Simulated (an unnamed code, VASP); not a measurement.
## Cross-check of MgB2 between VASP and the unnamed code

Aim: how closely do two programs agree when they are given the same cell, functional and k mesh? The cell is taken from a series of runs on this material, whose earlier steps may have relaxed, scaled, displaced or heated it; both programs get it as it stands.

Method: plane waves, with VASP 6.6.1 beside it; LDA, in the unnamed code.

## 1. The starting structure

It takes space group P6/mmm (No. 191, hexagonal). Conventional cell: a = 3.079 Å, b = 3.079 Å, c = 3.514 Å, α = 90.00°, β = 90.00°, γ = 120.00°. Mg has 12 B at 2.50 Å nearest. Nearest to B lie 3 B at 1.78 Å and 6 Mg at 2.50 Å. Farther neighbours are not listed.

## 2. The unnamed code: relaxation of cell and atoms, LDA

The unnamed code runs on its default PAW (the set named soft_2) files.

The relaxed volume is the usual yardstick between codes: in a stiff, nearly cubic crystal its relative difference is about their pressure difference at one cell divided by the bulk modulus.

The input, input.yaml:

```yaml
crystal:
  lattice:
    - [3.0785362419, 0.0, 0.0]
    - [-1.5392681209, 2.6660905919, 0.0]
    - [0.0, 0.0, 3.5138705571]
  atoms:
    - { symbol: Mg, position: [0.0, 0.0, 0.0] }
    - { symbol: B, position: [0.3333333333, 0.6666666667, 0.5] }
    - { symbol: B, position: [0.6666666667, 0.3333333333, 0.5] }
kpoints:
  mp_grid: { grid: [12, 12, 8] }
hamiltonian:
  xc: lda
scf:
  occupations: { method: methfessel_paxton, width: 0.2 }
output:
  forces: true
  stress: true
  eigenvalues: true
relax:
  adjacent_minimum: "off"
  f_tol: 0.001
  max_steps: 60
  cell: { stress_tol: 0.01 }
```

Command:

```sh
$ dft run input.yaml --threads 4 --pin off --max-ram 16384MiB --backend cpu --events-out ev --progress --plain --runs-dir out
```

Numbers of over 12 decimals in the logs are rounded to 6 here.

Log:

```text
Engine: dft, aarch64-unknown-linux-gnu
Pseudopotentials: kind: paw
Pseudopotential: Mg, paw, valence charge 10, recommended cutoff 420 eV (normal), Mg.paw
Pseudopotential: B, paw, valence charge 3, recommended cutoff 420 eV (normal), B.paw
Functional definition: SPW92
  exchange = slater_x
  correlation = pw_c
Crystal: 3 atoms, lattice volume = 28.841 Å³
Basis set: ecut = 420 eV, 563 PW (Γ)
Bands: 12, of which v1, the nominal top of the filled ones, is band 8 counted from 1 (7 counted from 0)
Symmetry: 24 space group operations
Space group: P6/mmm (ITA 191), of the structure as read, at distance tolerance 3.1e-5 Å
k-points: 95 of 1152
Non-local potential: Mg, projectors of the file, l = 0: 3, l = 1: 2, l = 2: 1
Non-local potential: B, projectors of the file, l = 0: 2, l = 1: 2, l = 2: 1
PAW form: soft (Blöchl's): semilocal exchange-correlation on the pseudo side does not see the compensation charge
PAW frozen core: Mg, regenerated for the run's functional, and the local potential with it (the file was generated under x = pbe(κ = 0.804, μ = 0.219515), c = pbe(β = 0.066725))
PAW frozen core: B, regenerated for the run's functional, and the local potential with it (the file was generated under x = pbe(κ = 0.804, μ = 0.219515), c = pbe(β = 0.066725))
PAW one-centre angular grid: Mg, 110 points (default); XC on 64 Gauss nodes
PAW one-centre angular grid: B, 110 points (default); XC on 64 Gauss nodes
Initial density: superposition of atomic densities (neutral atoms: chi_scale 0, normalization atom), corrected by the library's trained network
Initial wavefunctions: pseudopotential atomic-orbital guess
Functional: x = slater, c = lda
SCF iter   1: F=—  HF=-2201.576901 eV  |F-HF|=—  |Δ(HF+E_count)|=         —  Δρ=6.48e-3  dr2=4.47e-3  ethr=1.77e-3  ⟨swp⟩=5.0  Hψ=6009  notcnv=0
preconditioner: auto → none  [metal: Δε(μ)=0.030 eV  Ē_g=11.099 eV  σ=0.200 eV  W_gap=0.13  n_scr=8 (ndim 8)  ℏωp=19.6 eV  f_vac=0.000  D(μ)=0.81/eV (n_scr^D=2)  sad-step TF]
SCF iter   2: F=—  HF=-2201.573312 eV  |F-HF|=—  |Δ(HF+E_count)|=   3.59e-3  S|Δr|=    0.00e0  Δρ=3.07e-3  dr2=1.34e-3  ethr=2.79e-5  ⟨swp⟩=2.1  Hψ=2477  notcnv=0
SCF iter   3: F=—  HF=-2201.572746 eV  |F-HF|=—  |Δ(HF+E_count)|=   5.66e-4  S|Δr|=    0.00e0  Δρ=5.97e-4  dr2=8.81e-5  ethr=8.36e-6  ⟨swp⟩=2.0  Hψ=1608  notcnv=0
SCF iter   4: F=—  HF=-2201.572727 eV  |F-HF|=—  |Δ(HF+E_count)|=   1.93e-5  S|Δr|=    0.00e0  Δρ=1.72e-4  dr2=1.00e-5  ethr=5.51e-7  ⟨swp⟩=2.0  Hψ=1412  notcnv=0
SCF iter   5: F=—  HF=-2201.572726 eV  |F-HF|=—  |Δ(HF+E_count)|=   1.57e-6  S|Δr|=    0.00e0  Δρ=5.65e-5  dr2=1.06e-6  ethr=6.27e-8  ⟨swp⟩=1.3  Hψ=1258  notcnv=0
SCF iter   6: F=-2201.572726 eV  HF=-2201.572726 eV  |F-HF|=4.39e-9  |Δ(HF+E_count)|=   1.44e-7  S|Δr|=    0.00e0  Δρ=9.34e-6  dr2=1.95e-8  ethr=6.25e-10  ⟨swp⟩=3.5  Hψ=4348  notcnv=0
SCF 1 converged in 6 iterations: F = -2201.572726 eV  dr2 = 1.95e-8
  greatest PAW one-centre occupation: 1.000 electrons in one spin orbital (limit 2), on the Mg atom at site 0 (counted from 0), in its partial waves of l = 1
relax step   1: F+E_penalty+E_count = -2201.57272551 eV  Δ(F+E_penalty+E_count) = +0.000e0 eV  max|allowed force component| = 9.252e-17 eV/Å  Δτ_max = 0.0000 Å  P = -6.656 GPa  Ω = 28.841 Å³  (6 SCF iters, dr2 threshold 1.00e-7 eV, accepted)
[...]
relax step   4: F+E_penalty+E_count = -2201.60160044 eV  Δ(F+E_penalty+E_count) = +1.038e-5 eV  max|allowed force component| = 1.357e-16 eV/Å  Δτ_max = 0.0000 Å  P = -0.001 GPa  Ω = 27.551 Å³  energy of the carried Pulay correction = +1.507e-3 eV  (3 SCF iters, dr2 threshold 1.71e-7 eV, accepted)
[...]
relax step   5: F+E_penalty+E_count = -2201.60160041 eV  Δ(F+E_penalty+E_count) = +3.179e-8 eV  max|allowed force component| = 6.168e-17 eV/Å  Δτ_max = 0.0000 Å  P = -0.000 GPa  Ω = 27.552 Å³  energy of the carried Pulay correction = +1.507e-3 eV  (3 SCF iters, dr2 threshold 1.30e-9 eV, accepted)
[...]
relax step   6: F+E_penalty+E_count = -2201.60030212 eV  Δ(F+E_penalty+E_count) = +1.298e-3 eV  max|allowed force component| = 3.084e-17 eV/Å  Δτ_max = 0.0000 Å  P = -0.056 GPa  Ω = 27.552 Å³  stress off target by 5.69e-2 GPa  SCF on the basis re-selected at this cell (its energy is not comparable with the rows above)  (5 SCF iters)
[...]
relax step   7: F+E_penalty+E_count = -2201.60031598 eV  Δ(F+E_penalty+E_count) = -1.387e-5 eV  max|allowed force component| = 1.604e-16 eV/Å  Δτ_max = 0.0000 Å  P = -0.001 GPa  Ω = 27.542 Å³  energy of the carried Pulay correction = +1.213e-5 eV  (3 SCF iters, dr2 threshold 8.09e-9 eV, accepted)
[...]
relax step   8: F+E_penalty+E_count = -2201.60031160 eV  Δ(F+E_penalty+E_count) = +4.385e-6 eV  max|allowed force component| = 1.665e-16 eV/Å  Δτ_max = 0.0000 Å  P = -0.001 GPa  Ω = 27.542 Å³  stress off target by 1.46e-3 GPa  SCF on the basis re-selected at this cell (its energy is not comparable with the rows above)  (4 SCF iters)
basis re-selected at this cell: Δ(F+E_penalty+E_count) = +4.385e-6 eV, ΔP = -0.000 GPa vs the last step (what re-selecting the basis moved, of the pressure what is left beyond the Pulay correction that the steps carried, after the strain that the cell walked since its last selection, with what the two solves' SCF thresholds leave and, on support functions, any second-order correction that the steps lacked; it is no m [...]
SCF converged after 4 iterations
Stability not checked: this state was not tested for a lower state beside it, because cold or Methfessel-Paxton smearing, or corrected tetrahedra, fill the levels in a way that the test cannot read (fill_not_monotonic; see scf.lower_state_search)
Free energy (F): -2201.600312 eV
Harris-Foulkes:  -2201.600312 eV  (|F-HF|=9.09e-13)
Internal energy: -2201.599802 eV  (E = F + TS)
E sigma→0 (E₀):  -2201.600184 eV
Entropy (-TS):   -0.000509 eV (-0.170 meV/atom)
Fermi energy:    9.607994 eV
--- Per-component energies (eV) ---
  E_band       = -285.783164
  E_kinetic    = 177.142996
  E_local      = -1498.375180  (includes V_loc(G=0)·N_el)
  E_nonlocal   = 120.134175
  E_hartree    = 532.419711
  E_xc         = -94.667645
  E_vxc        = -116.053591  (∫ρ·V_xc dr)
  E_paw        = -415.730946  (= ΣΔE_a)
  E_vpaw       = -33.470979  (= ΣTr[D̂ρ^β])
  E_aug_tail   = -0.000004  (compensation charges beyond the density's cutoff)
  E_ewald      = -1022.765057
  E_core_change = 0.242148  (= ΣΔE_core)
  E_smearing   = -0.000509  (= −TS)
  E_closure    = 0.000000  (closes the sum)
  Σ components = -2201.600312   (vs F -2201.600312, Δ=0.00e0)
--- Forces (eV/Å), atoms counted from 1 ---
  atom   1  Mg     0.00000000    -0.00000000     0.00000000
  atom   2  B      0.00000000     0.00000000     0.00000000
  atom   3  B     -0.00000000    -0.00000000    -0.00000000
  max |Σ_I F_I| component: 5.55e-17 eV/Å
--- Stress (GPa, compression-positive) ---
       -0.000697      -0.000000       0.000000
        0.000000      -0.000697       0.000000
        0.000000       0.000000      -0.001464
  P = ⅓ Tr σ = -0.0010 GPa (-0.010 kbar)
--- Band table (eV; the first three rows and the last of 95) ---
  k-point 0: bands = [... 4 lower, -3.0098, 6.6530, 9.9372, 9.9372, 11.5096, 15.9973, 15.9973, 18.2277]
  k-point 1: bands = [... 4 lower, -2.8646, 5.6591, 9.9936, 9.9936, 12.8261, 16.0419, 16.0419, 18.1294]
  k-point 2: bands = [... 4 lower, -2.4551, 3.9766, 10.1351, 10.1351, 15.4626, 16.1548, 16.1548, 17.9263]
  k-point 94: bands = [... 4 lower, 3.2734, 3.2734, 4.2403, 7.4870, 7.4870, 13.2874, 21.4851, 21.9372]
--- Relaxed structure (6 steps of the walk, 6 accepted, 2 SCFs on fresh bases) ---
  F+E_penalty+E_count = -2201.60031160 eV   max|allowed force component| = 1.665e-16 eV/Å   (the final SCF, on the basis selected at the relaxed cell)
  cell:  # Å, volume = 27.5423 Å³
    - [3.039816, -2.8504405862394077e-11, 0]
    - [-1.519908, 2.632558, 0]
    - [0, 0, 3.441712]
  atoms:
    - { symbol: Mg, position: [0, 0, 0] }
    - { symbol: B, position: [0.333333, 0.666667, 0.5] }
    - { symbol: B, position: [0.666667, 0.333333, 0.5] }
```

Run time: 3.6 s. Hardware: 4 threads of Arm Neoverse V2, shared host; peak memory 0.32 GiB.

Reading the cycles: dr2 is the Hartree energy of the density residual (eV), the measure of convergence; HF is the Harris–Foulkes estimate of the energy, which meets the free energy F at convergence.

## 3. VASP: relaxation of cell and atoms, LDA

The same cell, functional (in two slightly different forms), mesh and smearing now go to VASP, with its own data sets.

Lines of VASP's logs that name or quote its potential files are left out.

The input, INCAR:

```
SYSTEM = MgB2
ALGO     = Normal         ! electronic algorithm
EDIFF    = 1E-6           ! SCF threshold, eV
EDIFFG   = -0.001         ! ionic threshold
ENCUT    = 600            ! plane-wave cutoff, eV
GGA      = CA             ! functional
IBRION   = 2              ! ionic algorithm
ISIF     = 3              ! what is computed and relaxed
ISMEAR   = 1              ! smearing method
LASPH    = .True.         ! aspherical terms in the spheres
LCHARG   = .False.        ! write CHGCAR
LREAL    = .False.        ! projectors in reciprocal space
LWAVE    = .False.        ! write WAVECAR
NELM     = 60             ! most SCF steps
NSW      = 80             ! ionic steps
PREC     = Accurate       ! precision mode
SIGMA    = 0.2            ! smearing width, eV
```

The input, POSCAR:

```
MgB2
1.0
    3.0785362419      0.0000000000      0.0000000000
   -1.5392681209      2.6660905919      0.0000000000
    0.0000000000      0.0000000000      3.5138705571
Mg B
1 2
Direct
    0.0000000000      0.0000000000      0.0000000000
    0.3333333333      0.6666666667      0.5000000000
    0.6666666667      0.3333333333      0.5000000000
```

The input, KPOINTS:

```
k-points
0
Gamma
  12 12 8
  0 0 0
```

Potentials, in the order of the species: Mg and B (LDA family, release 64).

Command:

```sh
$ mpirun -np 1 vasp_std > vasp.out
```

Log:

```text
[banner, memory and clock lines left out]
POSCAR found type information on POSCAR MgB
 POSCAR found :  2 types and       3 ions
 LDA part: xc-table for (Slater(with rela. corr.)+CA(PZ))
 , standard interpolation
 POSCAR, INCAR and KPOINTS ok, starting setup
 FFT: planning ... GRIDC
 FFT: planning ... GRID_SOFT
 FFT: planning ... GRID
 WAVECAR not read
 entering main loop
N       E                     dE             d eps       ncg     rms          rms(c)
DAV:   1     0.583593411615E+01    0.58359E+01   -0.43319E+03  1576   0.951E+02
DAV:   2    -0.188041673664E+02   -0.24640E+02   -0.23759E+02  2256   0.119E+02
DAV:   3    -0.191082964406E+02   -0.30413E+00   -0.30355E+00  1976   0.161E+01
DAV:   4    -0.191087602698E+02   -0.46383E-03   -0.46382E-03  2312   0.553E-01
DAV:   5    -0.191087607978E+02   -0.52801E-06   -0.52801E-06  2008   0.112E-02    0.518E+00
DAV:   6    -0.175343043182E+02    0.15745E+01   -0.27378E+00  1656   0.900E+00    0.232E+00
DAV:   7    -0.172649537247E+02    0.26935E+00   -0.13170E+00  1848   0.612E+00    0.651E-01
DAV:   8    -0.172634892875E+02    0.14644E-02   -0.94782E-02  1648   0.206E+00    0.339E-01
DAV:   9    -0.172567122493E+02    0.67770E-02   -0.22834E-02  1664   0.813E-01    0.406E-02
DAV:  10    -0.172567207369E+02   -0.84875E-05   -0.51673E-04  2288   0.178E-01    0.179E-02
DAV:  11    -0.172567177489E+02    0.29880E-05   -0.36608E-05  1728   0.365E-02    0.531E-03
DAV:  12    -0.172567159395E+02    0.18094E-05   -0.91714E-06  1816   0.167E-02    0.762E-04
DAV:  13    -0.172567159320E+02    0.75125E-08   -0.87041E-08  1016   0.286E-03
   1 F= -.17256716E+02 E0= -.17256303E+02  d E =-.172567E+02
[... from here on, the cycles between the ionic steps are left out ...]
   2 F= -.17283611E+02 E0= -.17283116E+02  d E =-.268948E-01
   3 F= -.17287767E+02 E0= -.17287299E+02  d E =-.310514E-01
   4 F= -.17289289E+02 E0= -.17289060E+02  d E =-.152173E-02
   5 F= -.17289477E+02 E0= -.17289368E+02  d E =-.170921E-02
   6 F= -.17289476E+02 E0= -.17289375E+02  d E =-.170863E-02
   7 F= -.17289476E+02 E0= -.17289371E+02  d E =-.492909E-06
   8 F= -.17289475E+02 E0= -.17289364E+02  d E =0.121490E-05
   9 F= -.17289477E+02 E0= -.17289372E+02  d E =-.640843E-06
       N       E                     dE             d eps       ncg     rms          rms(c)
DAV:   1    -0.172894764944E+02    0.95404E-06   -0.35593E-07   928   0.717E-03    0.795E-04
DAV:   2    -0.172894764715E+02    0.22937E-07   -0.45659E-08   808   0.165E-03
  10 F= -.17289476E+02 E0= -.17289371E+02  d E =-.542294E-06
[... lines that VASP prints between these steps are left out, but for these:]
 ZBRENT: extrapolating
 ZBRENT: bracketing found
 ZBRENT: accuracy reached
 ZBRENT: can't locate minimum, use default step
 ZBRENT: interpolating
 ZBRENT: interpolating
 reached required accuracy - stopping structural energy minimisation
```

Hardware: 1 MPI rank of an x86-64 processor (model not recorded), shared host.

From OUTCAR (step 3):

```text
 ion  position               nearest neighbor table
   1  0.000  0.000  0.000-   2 2.50   3 2.50   2 2.50   3 2.50   2 2.50   2 2.50   3 2.50   3 2.50
                             3 2.50   3 2.50   2 2.50   2 2.50
   2  0.333  0.667  0.500-   3 1.78   3 1.78   3 1.78   1 2.50   1 2.50   1 2.50   1 2.50   1 2.50
                             1 2.50
   3  0.667  0.333  0.500-   2 1.78   2 1.78   2 1.78   1 2.50   1 2.50   1 2.50   1 2.50   1 2.50
                             1 2.50

----------------------------------------------------------------------------------------

  volume of cell :      28.8406

  direct lattice vectors                    reciprocal lattice vectors
     3.078536242  0.000000000  0.000000000     0.324829699  0.187540514  0.000000000
    -1.539268121  2.666090592  0.000000000     0.000000000  0.375081028  0.000000000
     0.000000000  0.000000000  3.513870557     0.000000000  0.000000000  0.284586465

 Following reciprocal coordinates:
            Coordinates               Weight
  0.000000  0.000000  0.000000      1.000000
  0.083333  0.000000  0.000000      6.000000
  0.166667  0.000000  0.000000      6.000000
  0.250000  0.000000  0.000000      6.000000
  0.333333  0.000000  0.000000      6.000000
  0.416667  0.000000  0.000000      6.000000
  0.500000  0.000000  0.000000      3.000000
  0.083333  0.083333  0.000000      6.000000
  0.166667  0.083333  0.000000     12.000000
  0.250000  0.083333  0.000000     12.000000
  0.333333  0.083333  0.000000     12.000000
  0.416667  0.083333  0.000000     12.000000
  0.166667  0.166667  0.000000      6.000000
  0.250000  0.166667  0.000000     12.000000
  0.333333  0.166667  0.000000     12.000000
  0.416667  0.166667  0.000000      6.000000
  0.250000  0.250000  0.000000      6.000000
  0.333333  0.250000  0.000000     12.000000
  0.333333  0.333333  0.000000      2.000000
  0.000000  0.000000  0.125000      2.000000
[...]
5       7.9963     -0.00000
      6      11.6935      0.00000
      7      13.9730      0.00000
      8      14.2764      0.00000

 k-point     4 :       0.2500    0.0000    0.0000
  band No.  band energies     occupation
      1      -5.8929      2.00000
      2       2.1955      2.00000
      3       3.7492      2.00000
      4       4.3573      2.00000
      5       8.4980     -0.00000
      6      11.2728      0.00000
      7      12.6942      0.00000
      8      15.2273      0.00000

 k-point     5 :       0.3333    0.0000    0.0000
  band No.  band energies     occupation
      1      -5.0501      2.00000
      2       0.4568      2.00000
      3       3.8162      2.00000
      4       4.5272      2.00000
      5       9.0770     -0.00000
      6      11.0001      0.00000
      7      11.0264      0.00000
      8      14.6568      0.00000

 k-point     6 :       0.4167    0.0000    0.0000
  band No.  band energies     occupation
      1      -3.9914      2.00000
      2      -1.1682      2.00000
      3       3.4743      2.00000
      4       5.3910      2.07042
      5       9.4894     -0.00000
      6       9.5701     -0.00000
      7      11.1003      0.00000
      8      13.7631      0.00000

 [... further k-points ...]

------------------------ aborting loop because EDIFF is reached ----------------------------------------

  FORCE on cell =-STRESS in cart. coord.  units (eV):
  Direction    XX          YY          ZZ          XY          YZ          ZX
  --------------------------------------------------------------------------------------
  augment     0.17898     0.17898     0.18025    -0.00000    -0.00000     0.00000
  -------------------------------------------------------------------------------------
  Total       -0.0028779     -0.0028779      0.0022519     -0.0000000      0.0000000      0.0000000
  in kB       -0.1680679     -0.1680679      0.1315102     -0.0000000      0.0000000      0.0000000
  external PRESSURE =      -0.0682085 kB  Pullay stress =       0.0000000 kB

 VOLUME and BASIS-vectors are now :
 -----------------------------------------------------------------------------
  energy-cutoff  :      600.00
  volume of cell :       27.43
      direct lattice vectors                 reciprocal lattice vectors
     3.037207259 -0.000000000 -0.000000000     0.329249839  0.190092483 -0.000000000
    -1.518603629  2.630298643  0.000000000     0.000000000  0.380184966  0.000000000
     0.000000000 -0.000000000  3.434153248     0.000000000 -0.000000000  0.291192596

 POSITION                                       TOTAL-FORCE (eV/Angst)
 -----------------------------------------------------------------------------------
     -0.00000      0.00000      0.00000        -0.000000     -0.000000     -0.000000
     -0.00000      1.75353      1.71708         0.000000     -0.000000      0.000000
      1.51860      0.87677      1.71708        -0.000000      0.000000     -0.000000
 -----------------------------------------------------------------------------------
    total drift:                               -0.000000      0.000000     -0.000000

  FREE ENERGIE OF THE ION-ELECTRON SYSTEM (eV)
  ---------------------------------------------------
  free  energy   TOTEN  =       -17.2894764715 eV

  energy  without entropy=      -17.2891608848  energy(sigma->0) =      -17.28937128

 reached required accuracy - stopping structural energy minimisation

[... 18 further parts left out ...]
```

## 4. Side by side

Known differences besides the potentials themselves: the two LDA forms differ slightly; the data sets hold 16 valence electrons in the unnamed code (on its default PAW (the set named soft_2) files) and 8 in VASP; the cutoff is 420 eV in the unnamed code and 600 eV in VASP; VASP's log shows a relativistic correction to its local exchange, the unnamed code's none; the unnamed code adds a Pulay correction to the stress that steers its cell, VASP none. Total energies have different zeros and are not compared.

Compared:

```csv
quantity,unnamed code,VASP,difference
volume (Å³),27.54,27.43,+0.39 %
"edge a after relaxation, in the typed setting (Å)",3.040,3.037,+0.09 %
"edge c after relaxation, in the typed setting (Å)",3.442,3.434,+0.22 %
```

## 5. Results

| Item | Value |
| --- | --- |
| difference in volume (relaxation of cell and atoms, LDA) | 0.39 % |

The difference in volume is 0.39 % (relaxation of cell and atoms, LDA), within the 1.2 % picked in this series as the mark of a large difference, as far as the stopping tolerances let one tell. The data sets hold unlike numbers of valence electrons (16 in the unnamed code and 8 in VASP), so part of the differences may come from the potentials. Such differences can come from data sets, numerical settings and the points named under the comparisons, not from the functional's error against experiment.

[Lines on the potential files, build, host, timing and source positions are cut from VASP's logs without a mark.]

[Logs are printed without paths, hosts, clocks, repeated set-up lines and the standing remarks that a program may print on its own settings, such as how far it seeks lower states.]

[Hosts, paths, dates, database ids (printed as entryN), source tags and the programs' standing remarks are cut or masked in the printed files.]

[VASP runs that did not converge can be left out without a line of their own.]
